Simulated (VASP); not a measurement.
# TeAs (I4/mmm) in VASP: a series of runs, part 2 of 2

VASP 6.6.1. The steps go on from the part before.

### Step 4. Single point, PBEsol+D3(BJ) (strain +0.0875 x Voigt [1, 1, 0, 0, 0, 0])

File INCAR:

```
SYSTEM = TeAs
PREC = Accurate
ENCUT = 520
EDIFF = 1E-6
ISMEAR = 0
SIGMA = 0.15
LREAL = .FALSE.
LASPH = .TRUE.
NELM = 60
ALGO = Normal
ISIF = 2
LWAVE = .FALSE.
LCHARG = .FALSE.
GGA = PS
IVDW = 12
NBANDS = 12
```

File KPOINTS:

```
regular mesh
0
G
  14 14 14
  0 0 0
```

File POSCAR:

```
TeAs
1.0
    0.0000000000      3.2273378625      2.9676670000
    3.2273378625      0.0000000000      2.9676670000
    3.2273378625      3.2273378625      0.0000000000
Te As
1 1
Direct
    0.5000000000      0.5000000000      0.5000000000
    0.0000000000      0.0000000000      0.0000000000
```

Potentials or basis: VASP PAW PBE potentials, release 64 (Te, As).

Run with:

```bash
cat potpaw_PBE.64/Te/POTCAR potpaw_PBE.64/As/POTCAR > POTCAR
mpirun -np 1 vasp_std > vasp.out
```

OUTCAR:

```text
SYSTEM = TeAs
   PREC = Accurate
   ENCUT = 520
   EDIFF = 1E-6
   ISMEAR = 0
   LREAL = .FALSE.
   LASPH = .TRUE.
   NELM = 60
   ISIF = 2
   GGA = PS
   IVDW = 12
 IVDW          = 12

 ion  position               nearest neighbor table
   1  0.500  0.500  0.500-   2 2.97   2 2.97   2 3.23   2 3.23   2 3.23   2 3.23
   2  0.000  0.000  0.000-   1 2.97   1 2.97   1 3.23   1 3.23   1 3.23   1 3.23

  LATTYP: Found a body centered tetragonal cell.
 ALAT       =     4.5641449755
 C/A-ratio  =     1.3004262643

  Lattice vectors:

 A1 = (   0.0000000000,  -3.2273378625,  -2.9676670000)
 A2 = (   0.0000000000,   3.2273378625,  -2.9676670000)
 A3 = (   3.2273378625,   0.0000000000,   2.9676670000)

Analysis of symmetry for initial positions (statically):
=====================================================================
 Subroutine PRICEL returns:
 Original cell was already a primitive cell.

 Routine SETGRP: Setting up the symmetry group for a
 body centered tetragonal supercell.

 Subroutine GETGRP returns: Found 16 space group operations
 (whereof 16 operations were pure point group operations)
 out of a pool of 16 trial point group operations.

The static configuration has the point symmetry D_4h.

[... 178 lines left out ...]
      9       9.4321      0.00000
     10       9.4321      0.00000
     11      10.1380      0.00000
     12      10.4153      0.00000
[... 331 lines left out ...]
 k-point    24 :       0.2857    0.1429    0.0000
  band No.  band energies     occupation
      1      -7.9385      2.00000
      2      -4.8211      2.00000
      3       1.7988      2.00000
      4       1.8016      2.00000
      5       3.2961      2.00000
      6       4.1431      1.83405
      7       5.6548      0.00000
      8       5.6807      0.00000
      9       8.8020      0.00000
     10      11.7571      0.00000
     11      11.9479      0.00000
     12      11.9675      0.00000

 [... further k-points ...]

------------------------ aborting loop because EDIFF is reached ----------------------------------------

 Edisp (eV)   -0.69084

 E8    (eV) :    -0.4589

  FORCE on cell =-STRESS in cart. coord.  units (eV):
  Direction    XX          YY          ZZ          XY          YZ          ZX
  --------------------------------------------------------------------------------------
  -------------------------------------------------------------------------------------
  Total      -4.66791    -4.66791    -2.90089     0.00000    -0.00000    -0.00000
  in kB    -120.97582  -120.97582   -75.18102     0.00000    -0.00000    -0.00000
  external pressure =     -105.71 kB  Pullay stress =        0.00 kB

 VOLUME and BASIS-vectors are now :
 -----------------------------------------------------------------------------
  energy-cutoff  :      520.00
  volume of cell :       61.82
      direct lattice vectors                 reciprocal lattice vectors
     0.000000000  3.227337863  2.967667000    -0.154926451  0.154926451  0.168482515
     3.227337863  0.000000000  2.967667000     0.154926451 -0.154926451  0.168482515
     3.227337863  3.227337863  0.000000000     0.154926451  0.154926451 -0.168482515

 POSITION                                       TOTAL-FORCE (eV/Angst)
 -----------------------------------------------------------------------------------
      3.22734      3.22734      2.96767         0.000000     -0.000000      0.000000
      0.00000      0.00000      0.00000        -0.000000      0.000000      0.000000
 -----------------------------------------------------------------------------------
    total drift:                                0.000000      0.000000      0.000000

  FREE ENERGIE OF THE ION-ELECTRON SYSTEM (eV)
  ---------------------------------------------------
  free  energy   TOTEN  =        -8.7314063299 eV

  energy  without entropy=       -8.7179995384  energy(sigma->0) =       -8.72470293
```

stdout:

```text
POSCAR found type information on POSCAR TeAs
 POSCAR found :  2 types and       2 ions
 scaLAPACK will be used
 -----------------------------------------------------------------------------
|                                                                             |
|                                                                             |
|     You enforced a specific xc type in the INCAR file but a different       |
|     I HOPE YOU KNOW WHAT YOU ARE DOING!                                     |
|                                                                             |
 -----------------------------------------------------------------------------

 LDA part: xc-table for (Slater+PW92), standard interpolation
 POSCAR, INCAR and KPOINTS ok, starting setup
 FFT: planning ... GRIDC
 FFT: planning ... GRID_SOFT
 FFT: planning ... GRID
 WAVECAR not read
 entering main loop
```

Wall time 51 s (1 thread of Intel Xeon 6975P-C (Granite Rapids), shared host); peak memory 0.35 GiB.

What came out:

| Item | Value |
| --- | --- |
| Free energy | -8.7314 eV |
| Pressure | -10.6 GPa |
| Band gap on the k mesh | zero (an odd number of electrons rules out a gap without spin polarisation) |
| Dispersion energy per atom | -0.345 eV |

Levels at points of the mesh, in eV from the Fermi level:
```csv
k point,band 2,band 3,band 4,band 5,band 6,band 7,band 8,band 9
"(0.00, 0.00, 0.00)",-7.63,-2.89,-1.67,-1.67,1.36,1.36,3.35,5.14
"(0.50, 0.00, 0.00)",-10.59,-1.49,-1.39,-0.98,-0.90,-0.86,-0.40,7.88
"(0.50, 0.50, 0.00)",-9.95,-5.44,-3.66,-3.66,2.80,3.14,3.14,5.38
"(0.50, 0.00, 0.50)",-9.10,-5.12,-4.09,-2.95,2.47,2.97,4.14,4.41
```

Caveat: the cell differs from its parent crystal (strain +0.0875 x Voigt [1, 1, 0, 0, 0, 0]); the cell stands under tension; the PAW data sets were made with another functional, which shifts forces and pressure a little; spin-orbit coupling is left out, which moves the levels of the heavy elements.

### Step 5. Summary

```csv
cell,gap on the mesh (eV),pressure (GPa)
"a = 4.303, b = 4.303, c = 4.407 Å, angles 59.2, 59.2, 61.6°, 2 atoms",none,-9.2
"a = 4.357, b = 4.357, c = 4.512 Å, angles 58.8, 58.8, 62.4°, 2 atoms",none,-10.2
"a = 4.384, b = 4.384, c = 4.564 Å, angles 58.6, 58.6, 62.7°, 2 atoms",none,-10.6
```

Alike in all rows: task single point; level PBEsol+D3(BJ); potentials or basis VASP PAW PBE potentials, release 64 (Te, As); no spin polarisation; k mesh 14 × 14 × 14; cutoff (eV) 520; smearing gaussian 0.15 eV.

Caveats: the cell stands under tension; the PAW data sets were made with another functional, which shifts forces and pressure a little; spin-orbit coupling is left out, which moves the levels of the heavy elements.

Total energies depend on the potentials used, so only differences within one code and one set of settings carry meaning.
